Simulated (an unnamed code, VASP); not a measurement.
# Cross-check of AlCr2 between VASP and the unnamed code, part 2 of 2

Wanted: the spread between two codes on one cell, functional and k mesh. The cell is taken from a series of VASP runs on this material, whose earlier steps may have relaxed, scaled or displaced it; both programs get it as it stands.

VASP 6.6.1 and the unnamed code.

So far: Set-up; VASP: relaxation of cell and atoms, PBEsol.

## Step 3: unnamed code: relaxation of cell and atoms, PBEsol

Level of this step: the unnamed code beside VASP: Kohn-Sham DFT, plane waves, PBEsol (unnamed code).

The unnamed code runs on its default PAW (the set named soft_2) files.

The same cell, functional, mesh and smearing now go to the unnamed code, which takes its cutoff from its data sets.

Contents of input.yaml:

```yaml
crystal:
  lattice:
    - [-1.465389668, 1.465389668, 4.3128422586]
    - [1.465389668, -1.465389668, 4.3128422586]
    - [1.465389668, 1.465389668, -4.3128422586]
  atoms:
    - { symbol: Cr, position: [0.68450727, 0.68450727, 0.0], spin: 3.0 }
    - { symbol: Cr, position: [0.31549273, 0.31549273, 0.0], spin: -3.0 }
    - { symbol: Al, position: [0.0, 0.0, 0.0] }
hamiltonian:
  xc: pbesol
  pseudopotentials: { kind: paw }
magnetization:
  spin_polarized: true
kpoints:
  mp_grid: { grid: [14, 14, 14] }
scf:
  occupations: { method: methfessel_paxton, width: 0.1 }
relax:
  f_tol: 0.01
  max_steps: 60
  cell: { stress_tol: 0.05 }
output:
  forces: true
  stress: true
  write_density: true
  write_potential: true
  elf: true
  volumetric_format: npy
```

Run with:

```bash
> dft run input.yaml --threads 4 --pin off --max-ram 9216MiB --backend cpu --events-out ev --progress --plain --runs-dir out
```

Numbers of over 12 decimals in the logs are rounded to 6 here.

Log:

```text
Engine: dft, x86_64-unknown-linux-gnu
Pseudopotentials: kind: paw
Pseudopotential: Cr, paw, valence charge 14, recommended cutoff 420 eV (normal), Cr.paw
Pseudopotential: Al, paw, valence charge 3, recommended cutoff 420 eV (normal), Al.paw
Functional definition: PBEsol
  exchange = pbesol_x
  correlation = pbesol_c
Crystal: 3 atoms, lattice volume = 37.045 Å³
Basis set: ecut = 420 eV, 699 PW (Γ), exchange–correlation on 64×64×64 points (8 copies of the dense FFT grid, shifted against one another)
Bands: 23, of which v1, the nominal top of the filled ones, is band 16 counted from 1 (15 counted from 0)
Symmetry: 8 space group operations
Space group: I4mm (ITA 107), of the structure as read, at distance tolerance 3.3e-5 Å
Magnetic group: BNS 139.533 (UNI 1193), of the structure as read, at distance tolerance 3.3e-5 Å
k-points: 244 of 2744 (time reversal used)
Non-local potential: Cr, projectors of the file, l = 0: 3, l = 1: 2, l = 2: 3, l = 3: 1
Non-local potential: Al, projectors of the file, l = 0: 2, l = 1: 2, l = 2: 1
PAW form: soft (Blöchl's): semilocal exchange-correlation on the pseudo side does not see the compensation charge
PAW frozen core: Cr, regenerated for the run's functional, and the local potential with it (the file was generated under x = pbe(κ = 0.804, μ = 0.219515), c = pbe(β = 0.066725))
PAW frozen core: Al, regenerated for the run's functional, and the local potential with it (the file was generated under x = pbe(κ = 0.804, μ = 0.219515), c = pbe(β = 0.066725))
PAW one-centre angular grid: Cr, 590 points (default); XC on 64 Gauss nodes
PAW one-centre angular grid: Al, 110 points (default); XC on 64 Gauss nodes
Initial density: superposition of atomic densities (chi_scale 0.1, normalization cell)
Starting moments: Σ|m| = 6 μB on 2 of 3 sites
Starting magnetic order: antiferromagnet; an inversion exchanges its spin sublattices: spin-degenerate at every k-point
Initial wavefunctions: pseudopotential atomic-orbital guess
Functional: x = pbesol(κ = 0.804, μ = 0.123457), c = pbesol(β = 0.046)
SCF iter   1: F=—  HF=-7226.387190 eV  |F-HF|=—  |Δ(HF+E_count)|=         —  Δρ=1.07e-1 (↑1.07e-1 ↓1.07e-1)  dr2=1.09e1  dr2_m=1.17e0  M=0.000 μB ∫|m|=3.808 μB  β_m=0.30  ethr=3.10e-3  ⟨swp⟩=4.1  Hψ=42435  notcnv=0
Mixer restart at iter 1: flushing history
preconditioner: auto → Kerker (q_TF=auto, 2.648 Å⁻¹)  [metal: Δε(μ)=0.010 eV  Ē_g=7.126 eV  σ=0.100 eV  W_gap=0.06  n_scr=10 (ndim 8)  ℏωp=23.6 eV  f_vac=0.000  D(μ)=2.02/eV (n_scr^D=24)]
spin=Collinear: Kerker preconditioning applied to the charge; magnetization (m = ρ↑ − ρ↓) channel mixes plain (no charge-response kernel on spin).
SCF iter   2: F=—  HF=-7223.502603 eV  |F-HF|=—  |Δ(HF+E_count)|=    2.88e0  Δρ=5.59e-2 (↑5.59e-2 ↓5.59e-2)  dr2=2.76e0  dr2_m=3.92e-1  M=-0.000 μB ∫|m|=3.870 μB  β_m=0.44  ethr=3.10e-3  ⟨swp⟩=2.1  Hψ=24494  notcnv=0  defer=932
SCF iter   3: F=—  HF=-7222.766727 eV  |F-HF|=—  |Δ(HF+E_count)|=   7.36e-1  Δρ=2.14e-2 (↑2.14e-2 ↓2.14e-2)  dr2=1.75e-1  dr2_m=9.82e-2  M=-0.000 μB ∫|m|=3.668 μB  β_m=0.72  ethr=3.10e-3  ⟨swp⟩=3.0  Hψ=22282  notcnv=0  defer=942
SCF iter   4: F=—  HF=-7223.828588 eV  |F-HF|=—  |Δ(HF+E_count)|=         —  Δρ=8.45e-2 (↑8.45e-2 ↓8.45e-2)  dr2=5.53e-2  dr2_m=2.41e0  M=0.000 μB ∫|m|=1.162 μB  β_m=1.00  ethr=5.63e-4  ⟨swp⟩=3.0  Hψ=23858  notcnv=0  defer=950
Mixer restart at iter 4: flushing history
SCF iter   5: F=—  HF=-7223.300158 eV  |F-HF|=—  |Δ(HF+E_count)|=   5.28e-1  Δρ=1.03e-2 (↑1.03e-2 ↓1.03e-2)  dr2=7.91e-2  dr2_m=1.82e-2  M=0.000 μB ∫|m|=0.951 μB  β_m=0.72  ethr=1.61e-4  ⟨swp⟩=2.2  Hψ=21471  notcnv=0  defer=950
SCF iter   6: F=—  HF=-7223.296221 eV  |F-HF|=—  |Δ(HF+E_count)|=         —  Δρ=1.36e-2 (↑1.36e-2 ↓1.36e-2)  dr2=2.20e-2  dr2_m=5.48e-2  M=0.000 μB ∫|m|=0.667 μB  β_m=0.72  ethr=1.61e-4  ⟨swp⟩=2.0  Hψ=22737  notcnv=0  defer=944
Mixer restart at iter 6: flushing history
SCF iter   7: F=—  HF=-7223.289809 eV  |F-HF|=—  |Δ(HF+E_count)|=   6.41e-3  Δρ=8.32e-3 (↑8.30e-3 ↓8.32e-3)  dr2=8.58e-3  dr2_m=2.13e-2  M=-0.000 μB ∫|m|=0.546 μB  β_m=0.86  ethr=7.10e-5  ⟨swp⟩=2.0  Hψ=22268  notcnv=0  defer=948
SCF iter   8: F=—  HF=-7223.290081 eV  |F-HF|=—  |Δ(HF+E_count)|=   2.72e-4  Δρ=7.46e-3 (↑7.46e-3 ↓7.43e-3)  dr2=6.86e-3  dr2_m=1.66e-2  M=0.000 μB ∫|m|=0.389 μB  β_m=0.47  ethr=2.77e-5  ⟨swp⟩=2.0  Hψ=20764  notcnv=0  defer=948
SCF iter   9: F=—  HF=-7223.287377 eV  |F-HF|=—  |Δ(HF+E_count)|=   2.70e-3  Δρ=3.60e-3 (↑3.56e-3 ↓3.60e-3)  dr2=4.63e-5  dr2_m=4.33e-3  M=-0.000 μB ∫|m|=0.226 μB  β_m=0.96  ethr=2.21e-5  ⟨swp⟩=2.0  Hψ=20925  notcnv=0  defer=948
SCF iter  10: F=—  HF=-7223.287353 eV  |F-HF|=—  |Δ(HF+E_count)|=   2.38e-5  Δρ=5.56e-4 (↑2.77e-4 ↓5.56e-4)  dr2=8.70e-5  dr2_m=4.33e-5  M=0.000 μB ∫|m|=0.026 μB  β_m=0.97  ethr=1.49e-7  ⟨swp⟩=3.0  Hψ=22592  notcnv=0  defer=952
SCF iter  11: F=—  HF=-7223.287353 eV  |F-HF|=—  |Δ(HF+E_count)|=   4.34e-7  Δρ=2.94e-4 (↑2.94e-4 ↓1.68e-4)  dr2=6.85e-5  dr2_m=1.49e-6  M=-0.000 μB ∫|m|=0.006 μB  β_m=0.71  ethr=1.49e-7  ⟨swp⟩=2.0  Hψ=18380  notcnv=0  defer=952
[...]
SCF iter  19: F=—  HF=-7223.280226 eV  |F-HF|=—  |Δ(HF+E_count)|=   1.64e-9  S|Δr|=    0.00e0  Δρ=3.37e-6 (↑2.55e-6 ↓3.37e-6)  dr2=1.08e-8  dr2_m=3.39e-10  M=-0.000 μB ∫|m|=0.000 μB  β_m=0.90  ethr=1.83e-10  ⟨swp⟩=6.2  Hψ=47189  notcnv=0
SCF iter  20: F=-7223.280226 eV  HF=-7223.280226 eV  |F-HF|=9.97e-10  |Δ(HF+E_count)|=   1.69e-9  S|Δr|=    0.00e0  Δρ=9.95e-7 (↑6.59e-7 ↓9.95e-7)  dr2=1.08e-9  dr2_m=1.82e-11  M=-0.000 μB ∫|m|=0.000 μB  ethr=3.50e-11  ⟨swp⟩=5.8  Hψ=41067  notcnv=0
WARN: the starting moments were not kept: the SCF closed with an absolute magnetisation of 6.2e-5 μB, where they sum to 6 μB in size (2 sites). That is at most 0.1 of that sum. Measured as dr2_m measures the in/out step, that magnetisation stands 1.8e-9 eV from none, at or under the dr2_threshold of 1.0e-7 eV: it is no larger than a step whose dr2_m would equal this threshold. The system may hold no moment; this SCF  [...]
SCF 1 converged in 20 iterations: F = -7223.280226 eV  dr2 = 1.08e-9
  greatest PAW one-centre occupation: 1.000 electrons in one spin orbital (limit 2), on the Cr atom at site 1 (counted from 0), in its partial waves of l = 0
relax step   1: F+E_penalty+E_count = -7223.28022612 eV  Δ(F+E_penalty+E_count) = +0.000e0 eV  max|allowed force component| = 1.891e-1 eV/Å  Δτ_max = 0.0000 Å  P = -2.500 GPa  Ω = 37.045 Å³  (20 SCF iters, dr2 threshold 1.00e-7 eV, accepted)
[...]
relax step   2: F+E_penalty+E_count = -7223.28441441 eV  Δ(F+E_penalty+E_count) = -4.188e-3 eV  max|allowed force component| = 2.028e-2 eV/Å  Δτ_max = 0.0028 Å  P = -0.518 GPa  Ω = 36.703 Å³  energy of the carried Pulay correction = +1.589e-4 eV  (11 SCF iters, dr2 threshold 3.00e-7 eV, accepted)
[...]
relax step   3: F+E_penalty+E_count = -7223.28465374 eV  Δ(F+E_penalty+E_count) = -2.393e-4 eV  max|allowed force component| = 1.422e-2 eV/Å  Δτ_max = 0.0001 Å  P = +0.044 GPa  Ω = 36.606 Å³  energy of the carried Pulay correction = +2.043e-4 eV  (10 SCF iters, dr2 threshold 3.00e-7 eV, accepted)
[...]
relax step   4: F+E_penalty+E_count = -7223.28465833 eV  Δ(F+E_penalty+E_count) = -4.593e-6 eV  max|allowed force component| = 3.681e-4 eV/Å  Δτ_max = 0.0005 Å  P = +0.008 GPa  Ω = 36.617 Å³  energy of the carried Pulay correction = +1.994e-4 eV  (10 SCF iters, dr2 threshold 1.26e-8 eV, accepted)
[...]
relax step   5: F+E_penalty+E_count = -7223.28447409 eV  Δ(F+E_penalty+E_count) = +1.842e-4 eV  max|allowed force component| = 2.648e-4 eV/Å  Δτ_max = 0.0000 Å  P = +0.000 GPa  Ω = 36.617 Å³  stress off target by 1.16e-2 GPa  SCF on the basis re-selected at this cell (its energy is not comparable with the rows above)  (6 SCF iters)
basis re-selected at this cell: Δ(F+E_penalty+E_count) = +1.842e-4 eV, ΔP = -0.008 GPa vs the last step (what re-selecting the basis moved, of the pressure what is left beyond the Pulay correction that the steps carried, after the strain that the cell walked since its last selection, with what the two solves' SCF thresholds leave and, on support functions, any second-order correction that the steps lacked; it is no m [...]
SCF converged after 6 iterations
Stability not checked: this state was not tested for a lower state beside it, because cold or Methfessel-Paxton smearing, or corrected tetrahedra, fill the levels in a way that the test cannot read (fill_not_monotonic; see scf.lower_state_search)
Magnetization: 0.0000 μB (15.5000 up, 15.5000 down)
Absolute magnetization: 0.0000 μB (∫|ρ↑−ρ↓|, with the PAW one-centre terms)
Spin contamination: 0.0000 ħ² per cell (⟨S²⟩ above its minimum at these occupations)
Per-site moments (μB) at R_I (Å): [(-6.725414109505736e-6, 0.968838), (6.7356807696546495e-6, 0.968838), (-4.440207315503899e-10, 1.074420)]
Free energy (F): -7223.284474 eV
Harris-Foulkes:  -7223.284474 eV  (|F-HF|=2.09e-11)
Internal energy: -7223.284239 eV  (E = F + TS)
E sigma→0 (E₀):  -7223.284415 eV
Entropy (-TS):   -0.000235 eV (-0.078 meV/atom)
Fermi energy:    15.518521 eV
--- Per-component energies (eV) ---
  E_band       = -353.829069
  E_kinetic    = 715.980082
  E_local      = -3408.225003  (includes V_loc(G=0)·N_el)
  E_nonlocal   = 173.085949
  E_hartree    = 1519.260408
  E_xc         = -319.305060
  E_vxc        = -387.823704  (∫ρ·V_xc dr)
  E_paw        = -2791.471902  (= ΣΔE_a)
  E_vpaw       = -485.368034  (= ΣTr[D̂ρ^β])
  E_aug_tail   = 0.000670  (compensation charges beyond the density's cutoff)
  E_ewald      = -3112.948521
  E_core_change = 0.339138  (= ΣΔE_core)
  E_smearing   = -0.000235  (= −TS)
  E_closure    = -0.000000  (closes the sum)
  Σ components = -7223.284474   (vs F -7223.284474, Δ=0.00e0)
--- Forces (eV/Å), atoms counted from 1 ---
  atom   1  Cr     0.00000000     0.00000000     0.00026146
  atom   2  Cr    -0.00000000     0.00000000    -0.00026546
  atom   3  Al    -0.00000000     0.00000000     0.00000195
  max |Σ_I F_I| component: 2.05e-6 eV/Å
--- Stress (GPa, compression-positive) ---
       -0.005731       0.000000       0.000000
        0.000000      -0.005731       0.000000
        0.000000       0.000000       0.011649
  P = ⅓ Tr σ = 0.0001 GPa (0.001 kbar)
--- Band table (eV; the first three rows and the last of 488) ---
  k-point 0 ↑: bands = [... 12 lower, 14.8025, 15.4965, 15.4965, 15.6835, 15.6835, 15.8137, 17.8571, 18.0310, ... 3 higher]
  k-point 1 ↑: bands = [... 12 lower, 14.5289, 15.0011, 15.4532, 15.4815, 15.9924, 16.4174, 17.8489, 18.0889, ... 3 higher]
  k-point 2 ↑: bands = [... 12 lower, 14.2428, 14.2604, 15.2129, 15.4425, 16.3751, 16.9226, 17.6068, 18.6145, ... 3 higher]
  k-point 243 ↓: bands = [... 12 lower, 14.8402, 15.1724, 15.1724, 16.2755, 16.3644, 16.3644, 16.7136, 17.9703, ... 3 higher]
--- Relaxed structure (4 steps of the walk, 4 accepted, 1 SCFs on fresh bases) ---
  F+E_penalty+E_count = -7223.28447409 eV   max|allowed force component| = 2.648e-4 eV/Å   (the final SCF, on the basis selected at the relaxed cell)
  cell:  # Å, volume = 36.6167 Å³
    - [-1.461181, 1.461181, 4.287571]
    - [1.461181, -1.461181, 4.287571]
    - [1.461181, 1.461181, -4.287571]
  atoms:
    - { symbol: Cr, position: [0.684907, 0.684907, 0] }
    - { symbol: Cr, position: [0.315093, 0.315093, 0] }
    - { symbol: Al, position: [3.3884240396058815e-9, 3.3884240396058815e-9, 0] }
```

It took 56 s on 4 threads of Intel Xeon Platinum 8559C (Emerald Rapids), shared host; peak memory 0.82 GiB.

## Step 4: Side by side

Known differences besides the potentials themselves: both relaxations stop at a tolerance, which leaves soft axes loose, and VASP keeps its plane-wave basis; the data sets hold 31 valence electrons in the unnamed code (default PAW (the set named soft_2) files) and 27 in VASP; the cutoff is 420 eV in the unnamed code and 450 eV in VASP; the unnamed code makes its cores anew for this functional, VASP keeps those of its PBE data sets; VASP leaves aspherical gradient terms in its spheres out (LASPH is not set), the unnamed code keeps them; the unnamed code adds a Pulay correction to the stress that steers its cell, VASP none. Total energies have different zeros and are not compared.

Compared:

| quantity | unnamed code | VASP | difference |
| --- | --- | --- | --- |
| volume (Å³) | 36.62 | 36.51 | +0.29 % |
| edge a after relaxation, in the typed setting (Å) | 4.760 | 4.756 | +0.07 % |

The walks stopped with 0.00 GPa left in the unnamed code and 0.03 GPa in VASP; each walk ends within a tolerance, so the volume difference is uncertain by about these residues over the bulk modulus, most in soft cells.

## Step 5: Outcome

| Item | Value |
| --- | --- |
| difference in volume (relaxation of cell and atoms, PBEsol) | 0.29 % |

What this shows: The difference in volume is 0.29 % (relaxation of cell and atoms, PBEsol), within the 1.2 % picked in this series as the mark of a large difference, as far as the stopping tolerances let one tell. How closely two codes agree says nothing of how well the functional describes the real material.

[Lines on the potential files, build, host, timing and source positions are cut from VASP's logs without a mark.]

[Logs are printed without paths, hosts, clocks, repeated set-up lines and the standing remarks that a program may print on its own settings, such as how far it seeks lower states.]

[Hosts, paths, dates, database ids (printed as entryN), source tags and the programs' standing remarks are cut or masked in the printed files.]
